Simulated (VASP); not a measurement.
# MgO: convergence, settings of on-the-fly training

MgO, Fm-3m (no. 225), 32 atoms in the cell. LDA, machine-learned force field (on-the-fly training and refit); PAW potentials Mg, O (LDA set). VASP 6.6.1.

Wanted: force error on fresh DFT frames within 15 %.

Atoms in the training cell: 32; Temperature the field is meant for (K): 300.

The series start from NSW: 2000; Ensemble: NpT ramp; ML_MHIS: 10. Each series keeps the choices made before it, and each single choice may use up half of a tolerance. Times cover all steps of a run.

## NSW

| NSW | Force error on fresh DFT frames (meV/Å) |
|---|---|
| 250 | 5.786 |
| 500 | 4.35 |
| 1000 | 4.228 |
| 2000 | 4.105 |
| 4000 (reference) | 3.79 |

Chosen: 4000; the next looser run is off by more than half of the tolerance, so convergence isn't shown beyond this value.

## Ensemble

| Ensemble | Force error on fresh DFT frames (meV/Å) |
|---|---|
| NpT ramp | 3.79 |
| NVT ramp | 5.261 |
| NVT at the target | 5.227 |
| NpT at the target | 3.97 |
| NVE | 16.25 |

Chosen: NpT at the target; it ran faster than the first row here, though the host's load varied.

## ML_MHIS

| ML_MHIS | Force error on fresh DFT frames (meV/Å) |
|---|---|
| 10 | 3.97 |
| 3 | 4.296 |
| 5 | 4.208 |
| 20 | 4.061 |

Chosen: 10.

## All choices together

| Input | Force error on fresh DFT frames (meV/Å) | Time (s) |
|---|---|---|
| 300 steps of NVE from the perfect crystal (naive) | 22.26 | 139 |
| chosen settings | 3.97 | 638 |
| reference settings throughout | 3.79 | 1024 |

The chosen settings stay within the tolerance of the reference run, but the reference itself isn't shown to be converged in: NSW.

## The input

INCAR.step1:
```
ALGO = Normal
EDIFF = 1E-6
ENCUT = 520
GGA = CA
IBRION = 0
ISIF = 3
ISMEAR = 0
ISYM = 0
KPAR = 4
LANGEVIN_GAMMA = 10 10
LANGEVIN_GAMMA_L = 5
LASPH = True
LCHARG = False
LREAL = Auto
LWAVE = False
MDALGO = 3
ML_LMLFF = True
ML_MB = 1200
ML_MCONF = 600
ML_MHIS = 10
ML_MODE = train
NELM = 80
NELMIN = 4
NSW = 4000
NWRITE = 0
PMASS = 100
POTIM = 1.5
PREC = Normal
RANDOM_SEED = 99 0 0
SIGMA = 0.05
TEBEG = 300
TEEND = 300
```

INCAR.step2:
```
LCHARG = False
LWAVE = False
ML_LMLFF = True
ML_MODE = refit
```

INCAR.step3:
```
IBRION = 11
ISIF = 2
ISYM = 0
LCHARG = False
LWAVE = False
ML_IERR = 1
ML_LMLFF = True
ML_MODE = run
ML_OUTPUT_MODE = 1
NSW = 14
```

KPOINTS.step1:
```
k-points
0
Monkhorst-Pack
  2 2 2
```

KPOINTS.step2:
```
k-points
0
Gamma
  1 1 1
```

POSCAR.step1:
```
MgO
1.0
   -4.194002785400      4.194002785400      4.194002785400
    4.194002785400     -4.194002785400      4.194002785400
    4.194002785400      4.194002785400     -4.194002785400
Mg O
16 16
Direct
   -0.011249782355      0.242487179186      0.734790493500
    0.008910959259      0.503792212341      0.511133696258
   -0.000257757945      0.751402706151      0.240433284781
    0.243129046851      0.002871631705      0.763644853733
    0.012896282776     -0.005403306604      0.004590511140
    0.241080677124      0.229289278305      0.487011231550
    0.241406878419      0.490396276295      0.242007917201
    0.495332497878      0.749742111847      0.753507097087
    0.244183351042      0.741177505539      0.008866182478
    0.491746052829     -0.003075000470      0.491148235618
    0.499877000461      0.240505696665      0.240924695922
    0.739670129639      0.494989072846      0.740327157668
    0.491914003841      0.493801555124     -0.017500257676
    0.763497013619      0.747190543482      0.500435952238
    0.744065899805     -0.022171182128      0.237656032354
    0.736088723147      0.236013081048      0.000548563389
    0.505051573901      0.755211570273      0.246500627824
    0.497418235869     -0.016312003265     -0.003171706836
    0.504350913566      0.257993130573      0.741618288391
    0.771986028903      0.508656142169      0.271458824108
    0.501674328933      0.501705157650      0.512057757443
    0.756822871739      0.746662525737      0.009158509090
    0.754205955951      0.005708265337      0.751198683545
    0.000643916167      0.249123553420      0.246299926415
    0.750220388244      0.257144531605      0.494549720302
   -0.017765419843      0.481538116675     -0.017879793254
   -0.009525349521      0.749970929207      0.754337364144
    0.245467030728     -0.015671392001      0.244886339185
   -0.004168199411     -0.017659401271      0.495292670168
    0.246766118691      0.244508061461     -0.002354788787
    0.255878961378      0.495915681438      0.759189404036
    0.235396920843      0.739527379804      0.477853713821
```

POSCAR.step2:
```
MgO
1.0
   -4.1940027854      4.1940027854      4.1940027854
    4.1940027854     -4.1940027854      4.1940027854
    4.1940027854      4.1940027854     -4.1940027854
Mg O
16 16
Direct
    0.0000000000      0.2500000000      0.7500000000
    0.0000000000      0.5000000000      0.5000000000
    0.0000000000      0.7500000000      0.2500000000
    0.2500000000      0.0000000000      0.7500000000
    0.0000000000      0.0000000000      0.0000000000
    0.2500000000      0.2500000000      0.5000000000
    0.2500000000      0.5000000000      0.2500000000
    0.5000000000      0.7500000000      0.7500000000
    0.2500000000      0.7500000000      0.0000000000
    0.5000000000      0.0000000000      0.5000000000
    0.5000000000      0.2500000000      0.2500000000
    0.7500000000      0.5000000000      0.7500000000
    0.5000000000      0.5000000000      0.0000000000
    0.7500000000      0.7500000000      0.5000000000
    0.7500000000      0.0000000000      0.2500000000
    0.7500000000      0.2500000000      0.0000000000
    0.5000000000      0.7500000000      0.2500000000
    0.5000000000      0.0000000000      0.0000000000
    0.5000000000      0.2500000000      0.7500000000
    0.7500000000      0.5000000000      0.2500000000
    0.5000000000      0.5000000000      0.5000000000
    0.7500000000      0.7500000000      0.0000000000
    0.7500000000      0.0000000000      0.7500000000
    0.0000000000      0.2500000000      0.2500000000
    0.7500000000      0.2500000000      0.5000000000
    0.0000000000      0.5000000000      0.0000000000
    0.0000000000      0.7500000000      0.7500000000
    0.2500000000      0.0000000000      0.2500000000
    0.0000000000      0.0000000000      0.5000000000
    0.2500000000      0.2500000000      0.0000000000
    0.2500000000      0.5000000000      0.7500000000
    0.2500000000      0.7500000000      0.5000000000
```

POSCAR.step3:
```
MgO
1.0
   -4.162816000000      4.162816000000      4.162816000000
    4.162816000000     -4.162816000000      4.162816000000
    4.162816000000      4.162816000000     -4.162816000000
Mg O
16 16
Direct
   -0.052936830000      0.257931440000      0.744144890000
   -0.051821790000      0.505170560000      0.500136470000
   -0.044007810000      0.763227750000      0.255092070000
    0.189211370000      0.006752760000      0.754194940000
   -0.051342730000      0.014147150000     -0.007775350000
    0.203257750000      0.271270050000      0.506927780000
    0.197180410000      0.502386460000      0.263078340000
    0.457078920000      0.770658320000      0.751090530000
    0.206014050000      0.750105980000     -0.009585520000
    0.441573840000      0.005996890000      0.494832730000
    0.457720990000      0.244328860000      0.249206880000
    0.688376180000      0.507334190000      0.758484040000
    0.450089500000      0.508863590000      0.012129640000
    0.686307180000      0.733125550000      0.486159870000
    0.693004350000      0.006570300000      0.245182070000
    0.714143130000      0.273767430000      0.005531280000
    0.437322420000      0.757397450000      0.247980370000
    0.454572780000      0.011427410000     -0.003028110000
    0.443300240000      0.250088120000      0.748761240000
    0.705789760000      0.501810340000      0.252601720000
    0.453854670000      0.508633500000      0.498404850000
    0.689825170000      0.752597330000     -0.012186630000
    0.700439220000      0.012476410000      0.753858580000
   -0.037745260000      0.267858930000      0.254498280000
    0.688443860000      0.243303150000      0.496884490000
   -0.043789000000      0.512341580000     -0.001160830000
   -0.066304560000      0.744908620000      0.735945820000
    0.203427940000      0.024212190000      0.256812950000
   -0.058096700000     -0.000400550000      0.493119550000
    0.203127570000      0.262362440000      0.002451910000
    0.194796920000      0.509449210000      0.750711830000
    0.204534900000      0.755925440000      0.506823790000
```

POSCAR.test:
```
 -0.022659950000    0.254502020000    0.755504920000
 -0.025044810000    0.500181130000    0.501170200000
 -0.022755460000    0.755113810000    0.253520060000
  0.220453870000    0.007209250000    0.762009040000
 -0.051446780000   -0.009725690000   -0.005964630000
  0.215795590000    0.244998430000    0.487455830000
  0.211976560000    0.483819940000    0.249757940000
  0.469061040000    0.750771600000    0.744629620000
  0.217078790000    0.739101490000    0.003469410000
  0.469716030000   -0.005174090000    0.507201790000
  0.480364350000    0.248686100000    0.260065880000
  0.711138750000    0.504941640000    0.747635060000
  0.468990300000    0.496000400000    0.003118750000
  0.716448580000    0.751819040000    0.505070770000
  0.712183830000   -0.013309970000    0.250273590000
  0.712448910000    0.234989380000    0.002774950000
  0.468146480000    0.735860640000    0.247540160000
  0.464102750000   -0.004839110000    0.003396830000
  0.480431080000    0.250637770000    0.755759800000
  0.710304960000    0.475244920000    0.237066510000
  0.469676240000    0.503942210000    0.506805020000
  0.720610850000    0.758457430000    0.008138800000
  0.716244770000   -0.011867540000    0.736902900000
 -0.027220910000    0.246453630000    0.268641990000
  0.705538350000    0.230628110000    0.493589500000
 -0.021260550000    0.497257030000    0.021065020000
 -0.033110560000    0.744308180000    0.748359770000
  0.220349480000   -0.001434850000    0.249476820000
 -0.035789910000   -0.006905460000    0.502191050000
  0.223982680000    0.248551280000    0.015397440000
  0.218090390000    0.501262790000    0.752815250000
  0.223209350000    0.752125170000    0.505214580000

 -0.023948740000    0.229319890000    0.756815550000
 -0.044249690000    0.472811180000    0.512925170000
 -0.040537320000    0.731799820000    0.256394110000
  0.223709010000   -0.032500860000    0.755663350000
 -0.034686250000   -0.020528480000    0.011443670000
  0.225393550000    0.236645290000    0.517573030000
  0.200279460000    0.475075140000    0.259354520000
  0.463417830000    0.720807060000    0.747968660000
  0.218952890000    0.732297920000    0.009579330000
  0.477548030000   -0.005703190000    0.517565720000
  0.459416970000    0.223897810000    0.246684560000
  0.725394080000    0.477805820000    0.758931690000
  0.464771700000    0.484915610000    0.019482700000
  0.723326140000    0.739007980000    0.521486780000
  0.712845460000   -0.013736960000    0.261621590000
  0.719666010000    0.223642440000    0.005566830000
  0.471339460000    0.730895580000    0.259251140000
  0.471415570000   -0.023018350000    0.007565630000
  0.465067010000    0.242726550000    0.763787910000
  0.713400950000    0.468331060000    0.238490380000
  0.466151130000    0.475939250000    0.506629730000
  0.715158040000    0.741665060000    0.013472310000
  0.703583720000   -0.032673390000    0.739686400000
 -0.042410350000    0.232182730000    0.263711640000
  0.725820920000    0.238797120000    0.522559640000
 -0.032688380000    0.484365590000    0.013226170000
 -0.036957400000    0.734244410000    0.751617940000
  0.228656410000   -0.009687360000    0.262914420000
 -0.044787950000   -0.034229310000    0.495934610000
  0.200670350000    0.236960170000    0.007403980000
  0.223115390000    0.492899540000    0.766316390000
  0.206717100000    0.731857720000    0.509935550000

 -0.088480260000    0.213479460000    0.740321160000
 -0.083723270000    0.465616810000    0.486864730000
 -0.079855800000    0.725003270000    0.239050020000
  0.165188410000   -0.018703270000    0.746186440000
 -0.068407130000   -0.023183100000    0.008448510000
  0.165400350000    0.220576880000    0.505249710000
  0.187535960000    0.484335580000    0.272016730000
  0.424011140000    0.733820230000    0.754883480000
  0.169018940000    0.715793580000   -0.011658680000
  0.421531880000   -0.030758010000    0.488598220000
  0.427918560000    0.219498840000    0.244638280000
  0.671584090000    0.483433260000    0.748559020000
  0.422989910000    0.475822110000    0.015274050000
  0.676914420000    0.740271190000    0.511138530000
  0.654830770000   -0.031118880000    0.236550460000
  0.679677390000    0.226451600000   -0.005718840000
  0.431576970000    0.734054050000    0.254539490000
  0.419986190000   -0.027663810000   -0.003419090000
  0.422685130000    0.219662040000    0.745332950000
  0.688882670000    0.481472850000    0.263744570000
  0.418109360000    0.480257260000    0.503580750000
  0.672711870000    0.741060380000   -0.004993710000
  0.695541400000   -0.010938440000    0.762022410000
 -0.079621400000    0.229242010000    0.258587730000
  0.666631890000    0.226328610000    0.499497180000
 -0.077747140000    0.485760440000    0.001701190000
 -0.067606610000    0.735849780000    0.746862460000
  0.177429190000   -0.021318570000    0.248631380000
 -0.079203940000   -0.018271670000    0.505990510000
  0.185601820000    0.243194710000    0.015843260000
  0.183410680000    0.484607430000    0.755655990000
  0.187018790000    0.744664270000    0.514213470000

 -0.080763690000    0.255955300000    0.780972840000
 -0.083631310000    0.485779110000    0.523636810000
 -0.069416700000    0.747906710000    0.287678860000
  0.168595800000   -0.000342830000    0.776929070000
 -0.078847460000   -0.007985340000    0.024349040000
  0.157383710000    0.229913130000    0.515330900000
  0.175678810000    0.493774300000    0.280336230000
  0.421396440000    0.747043160000    0.769733220000
  0.172327670000    0.733989300000    0.006822460000
  0.412097180000   -0.006655760000    0.520843190000
  0.427840120000    0.246907820000    0.260862540000
  0.672817450000    0.499613920000    0.770400540000
  0.427057730000    0.503179410000    0.015532270000
  0.665720420000    0.754237190000    0.532533370000
  0.672882130000    0.001673620000    0.281790800000
  0.680761830000    0.251204970000    0.012588560000
  0.426384890000    0.743377930000    0.256992400000
 [... further structures ...]
```

Commands (each step's output is kept before the next begins):
```
cat potpaw_LDA.64/Mg/POTCAR potpaw_LDA.64/O/POTCAR > POTCAR
# POSCAR: the crystal's sites, moved at random by about 0.06 A along each axis
cp INCAR.step1 INCAR
cp KPOINTS.step1 KPOINTS
cp POSCAR.step1 POSCAR
mpirun -np 4 vasp_std > vasp.out
cp ML_ABN ML_AB
cp INCAR.step2 INCAR
cp KPOINTS.step2 KPOINTS
cp POSCAR.step2 POSCAR
mpirun -np 4 vasp_gam > vasp.out
cp ML_FFN ML_FF
# POSCAR.test: 13 further structures after the one in POSCAR, taken evenly from XDATCAR of a force-field run
cp INCAR.step3 INCAR
cp POSCAR.step3 POSCAR
mpirun -np 4 vasp_gam < POSCAR.test > vasp.out
```

Limits: The test rests on 14 frames at one temperature; the test cell has the volume that a training at zero pressure met near that temperature, so trainings at fixed volume, where shown, are tested outside theirs.

The chosen input took VASP 6.6.1 638 s on 4 cores (AMD EPYC 9R45 (Zen 5)), a shared host.

## An input that fails: error output thinned in training

What the run shows: ERROR: ML_ESTBLOCK=1 must be set for ML_MODE/=run.

Changes against the starting input:
```
+ ML_IERR = 20
```
